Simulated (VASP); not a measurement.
# SiP8 in VASP: notebook

The runs below take SiP8 through relaxation of the atoms, single point, with PBEsol.

Everything below comes from runs of VASP 6.6.1. Logs are shortened: lines on timing, memory, paths and dates and some standing lists are left out, and cuts for length are marked.

## 1. The cell of the first run

The cell holds a slab with vacuum, 9 atoms: a = 3.317 Å, b = 5.406 Å, c = 26.783 Å, α = 90.00°, β = 90.00°, γ = 107.87°.

## 2. Relaxation of the atoms, PBEsol

File INCAR:

```
  PREC = Accurate
  ENCUT = 450
  EDIFF = 1E-7
  ISMEAR = 0
  SIGMA = 0.1
  LREAL = False
  LASPH = True
  NELM = 120
  ALGO = Normal
  ISIF = 2
  LWAVE = False
  LCHARG = False
  LDIPOL = True
  IDIPOL = 3
  DIPOL = 0.5 0.5 0.476
  GGA = PS
  IBRION = 2
  NSW = 90
  EDIFFG = -0.03
  GGA_COMPAT = False
  NELMIN = 4
  NELMDL = -8
  KPAR = 4
```

File KPOINTS:

```
regular mesh
0
Gamma
  9 6 1
```

File POSCAR:

```
SiP8
1.0
    3.3174136595      0.0000000000      0.0000000000
   -1.6587068297      5.1453554183      0.0000000000
    0.0000000000      0.0000000000     26.7826170896
P Si
8 1
Selective dynamics
Direct
    0.8947174794      0.7894349588      0.3173700304  F F F
    0.3947174794      0.7894349588      0.3728857518  F F F
    0.6052825206      0.2105650412      0.3957263359  F F F
    0.1052825206      0.2105650412      0.4512420574  F F F
    0.8866622902      0.7727546435      0.4584545273  T T T
    0.3536702921      0.7066166989      0.5128366865  T T T
    0.5589677114      0.1168628582      0.5414357019  T T T
    0.0893743387      0.1778451265      0.5914706604  T T T
    0.5893743387      1.1778451265      0.6444901243  T T T
```

Potentials or basis: VASP PAW PBE potentials, release 64 (P, Si).

The run is started by

```console
cat potpaw_PBE.64/P/POTCAR potpaw_PBE.64/Si/POTCAR > POTCAR
mpirun -np 4 vasp_std > vasp.out
```

OUTCAR:

```text
PREC = Accurate
   ENCUT = 450
   EDIFF = 1E-7
   ISMEAR = 0
   LREAL = False
   LASPH = True
   NELM = 120
   ISIF = 2
   GGA = PS
   IBRION = 2
   NSW = 90
   EDIFFG = -0.03
   NELMIN = 4
   NELMDL = -8

 ion  position               nearest neighbor table
   1  0.895  0.789  0.317-   2 2.23   2 2.23
   2  0.395  0.789  0.373-   1 2.23   1 2.23   3 2.25   5 2.83   5 2.83
   3  0.605  0.211  0.396-   4 2.23   4 2.23   2 2.25
   4  0.105  0.211  0.451-   3 2.23   3 2.23   5 2.26
   5  0.887  0.773  0.458-   6 2.23   6 2.23   4 2.26   2 2.83   2 2.83
   6  0.354  0.707  0.513-   5 2.23   5 2.23   7 2.25
   7  0.559  0.117  0.541-   8 2.16   8 2.16   6 2.25   9 2.78
   8  0.089  0.178  0.591-   7 2.16   7 2.16   9 2.18   9 2.18
   9  0.589  0.178  0.644-   8 2.18   8 2.18   7 2.78

  LATTYP: Found a base centered orthorhombic cell.
 ALAT       =     3.3174136595
 B/A-ratio  =     3.1020282343
 C/A-ratio  =     8.0733426213

  Lattice vectors:

 A1 = (   1.6587068297,  -5.1453554183,   0.0000000000)
 A2 = (   1.6587068298,   5.1453554183,   0.0000000000)
 A3 = (   0.0000000000,   0.0000000000,  26.7826170896)

Analysis of symmetry for initial positions (statically):
=====================================================================
 Subroutine PRICEL returns:
 Original cell was already a primitive cell.

 Routine SETGRP: Setting up the symmetry group for a
 base centered orthorhombic supercell.

 Subroutine GETGRP returns: Found  1 space group operations
 (whereof  1 operations were pure point group operations)
 out of a pool of  8 trial point group operations.

The static configuration has the point symmetry C_1 .

Analysis of symmetry for dynamics (positions and initial velocities):
=====================================================================
 Subroutine PRICEL returns:
 Original cell was already a primitive cell.

 Routine SETGRP: Setting up the symmetry group for a
 base centered orthorhombic supercell.

 Subroutine GETGRP returns: Found  1 space group operations
 (whereof  1 operations were pure point group operations)
 out of a pool of  8 trial point group operations.

The dynamic configuration has the point symmetry C_1 .

Analysis of constrained symmetry for selective dynamics:
=====================================================================
 Subroutine PRICEL returns:
 Original cell was already a primitive cell.

 Routine SETGRP: Setting up the symmetry group for a
 base centered orthorhombic supercell.

 Subroutine GETGRP returns: Found  1 space group operations
 (whereof  1 operations were pure point group operations)
 out of a pool of  8 trial point group operations.

The constrained configuration has the point symmetry C_1 .

 Subroutine INISYM returns: Found  1 space group operations
 (whereof  1 operations are pure point group operations),
 and found     1 'primitive' translations

----------------------------------------------------------------------------------------

                                     Primitive cell

  volume of cell :     457.1598

  direct lattice vectors                    reciprocal lattice vectors
     3.317413660  0.000000000  0.000000000     0.301439646  0.097175017  0.000000000
    -1.658706830  5.145355418  0.000000000     0.000000000  0.194350034  0.000000000
     0.000000000  0.000000000 26.782617090     0.000000000  0.000000000  0.037337651

  length of vectors
     3.317413660  5.406106799 26.782617090     0.316715715  0.194350034  0.037337651

  position of ions in fractional coordinates (direct lattice)
     0.894717479  0.789434959  0.317370030
     0.394717479  0.789434959  0.372885752
     0.605282521  0.210565041  0.395726336
     0.105282521  0.210565041  0.451242057
     0.886662290  0.772754644  0.458454527
     0.353670292  0.706616699  0.512836687
     0.558967711  0.116862858  0.541435702
     0.089374339  0.177845127  0.591470660
     0.589374339  0.177845127  0.644490124

  ion indices of the primitive-cell ions
   primitive index   ion index
[... 55 lines left out ...]

 Found     28 irreducible k-points:

 Following reciprocal coordinates:
            Coordinates               Weight
  0.000000  0.000000  0.000000      1.000000
  0.111111  0.000000  0.000000      2.000000
  0.222222  0.000000  0.000000      2.000000
  0.333333 -0.000000  0.000000      2.000000
  0.444444  0.000000  0.000000      2.000000
  0.000000  0.166667  0.000000      2.000000
[... 16 lines left out ...]
 -0.111111  0.333333  0.000000      2.000000
  0.000000  0.500000  0.000000      1.000000
 [... further k-points ...]
   k-points           NKPTS =     28   k-points in BZ     NKDIM =     28   number of bands    NBANDS=     27
   number of dos      NEDOS =    301   number of ions     NIONS =      9
   total plane-waves  NPLWV = 184320
   dimension x,y,z NGX =    24 NGY =   40 NGZ =  192
   dimension x,y,z NGXF=    48 NGYF=   80 NGZF=  384
   ions per type =               8   1
   NGX,Y,Z   is equivalent  to a cutoff of  12.03, 12.30, 11.92 a.u.
   NGXF,Y,Z  is equivalent  to a cutoff of  24.05, 24.60, 23.84 a.u.
 SYSTEM =  unknown system
   PREC   = accura    normal or accurate (medium, high low for compatibility)
   ISTART =      0    job   : 0-new  1-cont  2-samecut
   ICHARG =      2    charge: 1-file 2-atom 10-const
   ISPIN  =      1    spin polarized calculation?
   LNONCOLLINEAR =      F non collinear calculations
   LSORBIT =      F    spin-orbit coupling
   LASPH  =      T    aspherical Exc in radial PAW
   ENCUT  =  450.0 eV  33.07 Ry    5.75 a.u.   5.74  9.35 46.33*2*pi/ulx,y,z
   NELM   =    120;   NELMIN=  4; NELMDL= -8     # of ELM steps
   EDIFF  = 0.1E-06   stopping-criterion for ELM
   LREAL  =      F    real-space projection
   EDIFFG = -.3E-01   stopping-criterion for IOM
   NSW    =     90    number of steps for IOM
   IBRION =      2    ionic relax: 0-MD 1-quasi-New 2-CG
   NFREE  =      1    steps in history (QN), initial steepest desc. (CG)
   ISIF   =      2    stress and relaxation
   ISYM   =      2    0-nonsym 1-usesym 2-fastsym
   POTIM  = 0.5000    time-step for ionic-motion
   TEBEG  =    0.0;   TEEND  =   0.0 temperature during run
   PSTRESS=    0.0 pullay stress
   NELECT =      44.0000    total number of electrons
   NUPDOWN=      -1.0000    fix difference up-down
   EMIN   =  10.00;   EMAX   =-10.00  energy-range for DOS
   EFERMI =   0.00;   METHOD = LEGACY
   ISMEAR =     0;   SIGMA  =   0.10  broadening in eV -4-tet -1-fermi 0-gaus
   EFERMI_NEDOS =   21; number of points for ismear=-14 and -15
   IALGO  =     38    algorithm
   IMIX   =      4    mixing-type and parameters
     AMIX     =   0.40;   BMIX     =  1.00
     AMIX_MAG =   1.60;   BMIX_MAG =  1.00
  volume/ion in A,a.u.               =      50.80       342.79
  Fermi-wavevector in a.u.,A,eV,Ry     =   0.750245  1.417757  7.658276  0.562867
  Thomas-Fermi vector in A             =   1.846951
   LORBIT       =      0    0 simple, 1 ext, 2 COOP (PROOUT), +10 PAW based schemes
   GGA     = PS    functional components
   LHFCALC =     F    Hartree Fock is set to
   AEXX    =    0.0000 exact exchange contribution
   IVDW    =     0    specifies the selected vdW correction
   LEPSILON=     F    determine dielectric tensor
   LRPA    =     F    only Hartree local field effects (RPA)
 conjugate gradient relaxation of ions
 non-spin polarized calculation
 Gauss-broadening in eV      SIGMA  =   0.10
  energy-cutoff  :      450.00
  volume of cell :      457.16
 maximum number of plane-waves:      9953
   NGX = 11   NGY = 19   NGZ = 93

--------------------------------------- Ionic step        1  -------------------------------------------

 number of electron      44.0000006 magnetization

 Free energy of the ion-electron system (eV)
  ---------------------------------------------------
  ext. energy  EPLUGINS =         0.00000000
  ---------------------------------------------------
  free energy    TOTEN  =       -47.79528115 eV

  energy without entropy =      -47.77785165  energy(sigma->0) =      -47.78656640

------------------------ aborting loop because EDIFF is reached ----------------------------------------

  FORCE on cell =-STRESS in cart. coord.  units (eV):
  Direction    XX          YY          ZZ          XY          YZ          ZX
  --------------------------------------------------------------------------------------
  -------------------------------------------------------------------------------------
  Total        3.3796070      0.7631542      2.2834509      0.0186981     -0.8085198     -0.0024344
  in kB       11.8442827      2.6745757      8.0026577      0.0655299     -2.8335651     -0.0085316
  external PRESSURE =       7.5071720 kB  Pullay stress =       0.0000000 kB
[... 110 lines left out ...]
  FREE ENERGIE OF THE ION-ELECTRON SYSTEM (eV)
  ---------------------------------------------------
  free  energy   TOTEN  =       -48.0837027907 eV

  energy  without entropy=      -48.0537609778  energy(sigma->0) =      -48.06873188

 dipolmoment           0.000000      0.000000      0.054762 electrons x Angstroem

[... ionic steps 4 to 27 ...]

--------------------------------------- Ionic step       28  -------------------------------------------

 number of electron      44.0000003 magnetization

------------------------ aborting loop because EDIFF is reached ----------------------------------------
[... 81 lines left out ...]
--------------------------------------- Ionic step       30  -------------------------------------------

 number of electron      44.0000003 magnetization

 dipolmoment           0.000000      0.000000     -0.053011 electrons x Angstroem

 Free energy of the ion-electron system (eV)
  ---------------------------------------------------
  ext. energy  EPLUGINS =         0.00000000
  ---------------------------------------------------
  free energy    TOTEN  =       -48.41009985 eV

  energy without entropy =      -48.37909623  energy(sigma->0) =      -48.39459804

 E-fermi :  -0.7172     XC(G=0):  -4.2759

 val. band max:       -0.7199787236   @ k =  -0.3333   0.3333   0.0000
 cond. band min:      -0.7072388933   @ k =   0.4444   0.0000   0.0000
 fundamental gap:      0.0127398303
 Fermi energy:        -0.7172352765

 k-point     1 :       0.0000    0.0000    0.0000
  band No.  band energies     occupation
      1     -16.5601      2.00000
      2     -14.9842      2.00000
      3     -13.8371      2.00000
      4     -13.2728      2.00000
      5     -11.2881      2.00000
      6      -9.4778      2.00000
[... 709 lines left out ...]
     26       0.7916      0.00000
     27       0.9881      0.00000

 [... further k-points ...]

------------------------ aborting loop because EDIFF is reached ----------------------------------------

 vacuum level on the upper side and lower side of the slab       (xc-potential included)        -0.291         0.259

  FORCE on cell =-STRESS in cart. coord.  units (eV):
  Direction    XX          YY          ZZ          XY          YZ          ZX
  --------------------------------------------------------------------------------------
  -------------------------------------------------------------------------------------
  Total       -3.2896629     -0.1718824     -1.4352307     -0.0936504     -1.1373193     -0.0412297
  in kB      -11.5290616     -0.6023846     -5.0299572     -0.3282105     -3.9858870     -0.1444949
  external PRESSURE =      -5.7204678 kB  Pullay stress =       0.0000000 kB
[... 24 lines left out ...]
  FREE ENERGIE OF THE ION-ELECTRON SYSTEM (eV)
  ---------------------------------------------------
  free  energy   TOTEN  =       -48.4100998510 eV

  energy  without entropy=      -48.3790962289  energy(sigma->0) =      -48.39459804

 reached required accuracy - stopping structural energy minimisation

 vacuum level on the upper side and lower side of the slab         3.866         4.429
```

Run time: 33 min. Hardware: 4 MPI ranks of Intel Xeon Platinum 8259CL at 2.50GHz (Skylake/Cascade Lake), shared host; peak memory 0.61 GiB.

Results:

- Free energy: -48.4101 eV
- Energy gained by relaxing: 68.3 meV/atom
- Ionic steps: 30
- Band gap on the k mesh: zero (bands 22 and 23 overlap by 0.41 eV)

Step by step:
```tsv
step	energy change (eV)	largest force on free atoms (eV/Å)	pressure (GPa)
1	0.0000	1.9038	0.75
2	-0.2558	1.4658	0.22
3	-0.2884	2.0547	-0.68
4	-0.4266	1.1075	-0.36
5	-0.4780	0.4253	-0.76
6	-0.4782	0.4803	-0.79
7	-0.5062	0.4182	-0.76
8	-0.5361	0.4268	-0.68
9	-0.5567	0.2934	-0.74
10	-0.5695	0.4563	-0.82
11	-0.5819	0.2926	-0.77
12	-0.5892	0.2639	-0.68
13	-0.5956	0.0923	-0.62
14	-0.5958	0.1117	-0.61
15	-0.5979	0.0871	-0.59
16	-0.5990	0.1241	-0.56
17	-0.6009	0.1025	-0.58
18	-0.6024	0.1235	-0.63
19	-0.6038	0.0995	-0.63
20	-0.6059	0.1261	-0.65
21	-0.6060	0.1457	-0.66
22	-0.6073	0.0659	-0.62
23	-0.6079	0.1164	-0.58
24	-0.6095	0.1011	-0.57
25	-0.6126	0.0655	-0.57
26	-0.6100	0.2566	-0.58
27	-0.6131	0.1098	-0.57
28	-0.6144	0.0433	-0.57
29	-0.6144	0.0493	-0.56
30	-0.6148	0.0192	-0.57
```

Final structure:
```
P Si
1.0
     3.31741    0.00000    0.00000
    -1.65871    5.14536    0.00000
     0.00000    0.00000   26.78262
P Si
8 1
Direct
  0.89472 0.78943 0.31737
  0.39472 0.78943 0.37289
  0.60528 0.21057 0.39573
  0.10528 0.21057 0.45124
  0.88453 0.76888 0.46144
  0.38354 0.76738 0.51765
  0.60559 0.20069 0.52657
  0.08361 0.17071 0.59064
  0.56556 0.13213 0.64768
```

Caveat: the PAW data sets were made with another functional, which shifts forces and pressure a little.

(Continued in part 2 of 2.)

The gap in the log of VASP goes by the Fermi energy; the results here count the filled bands.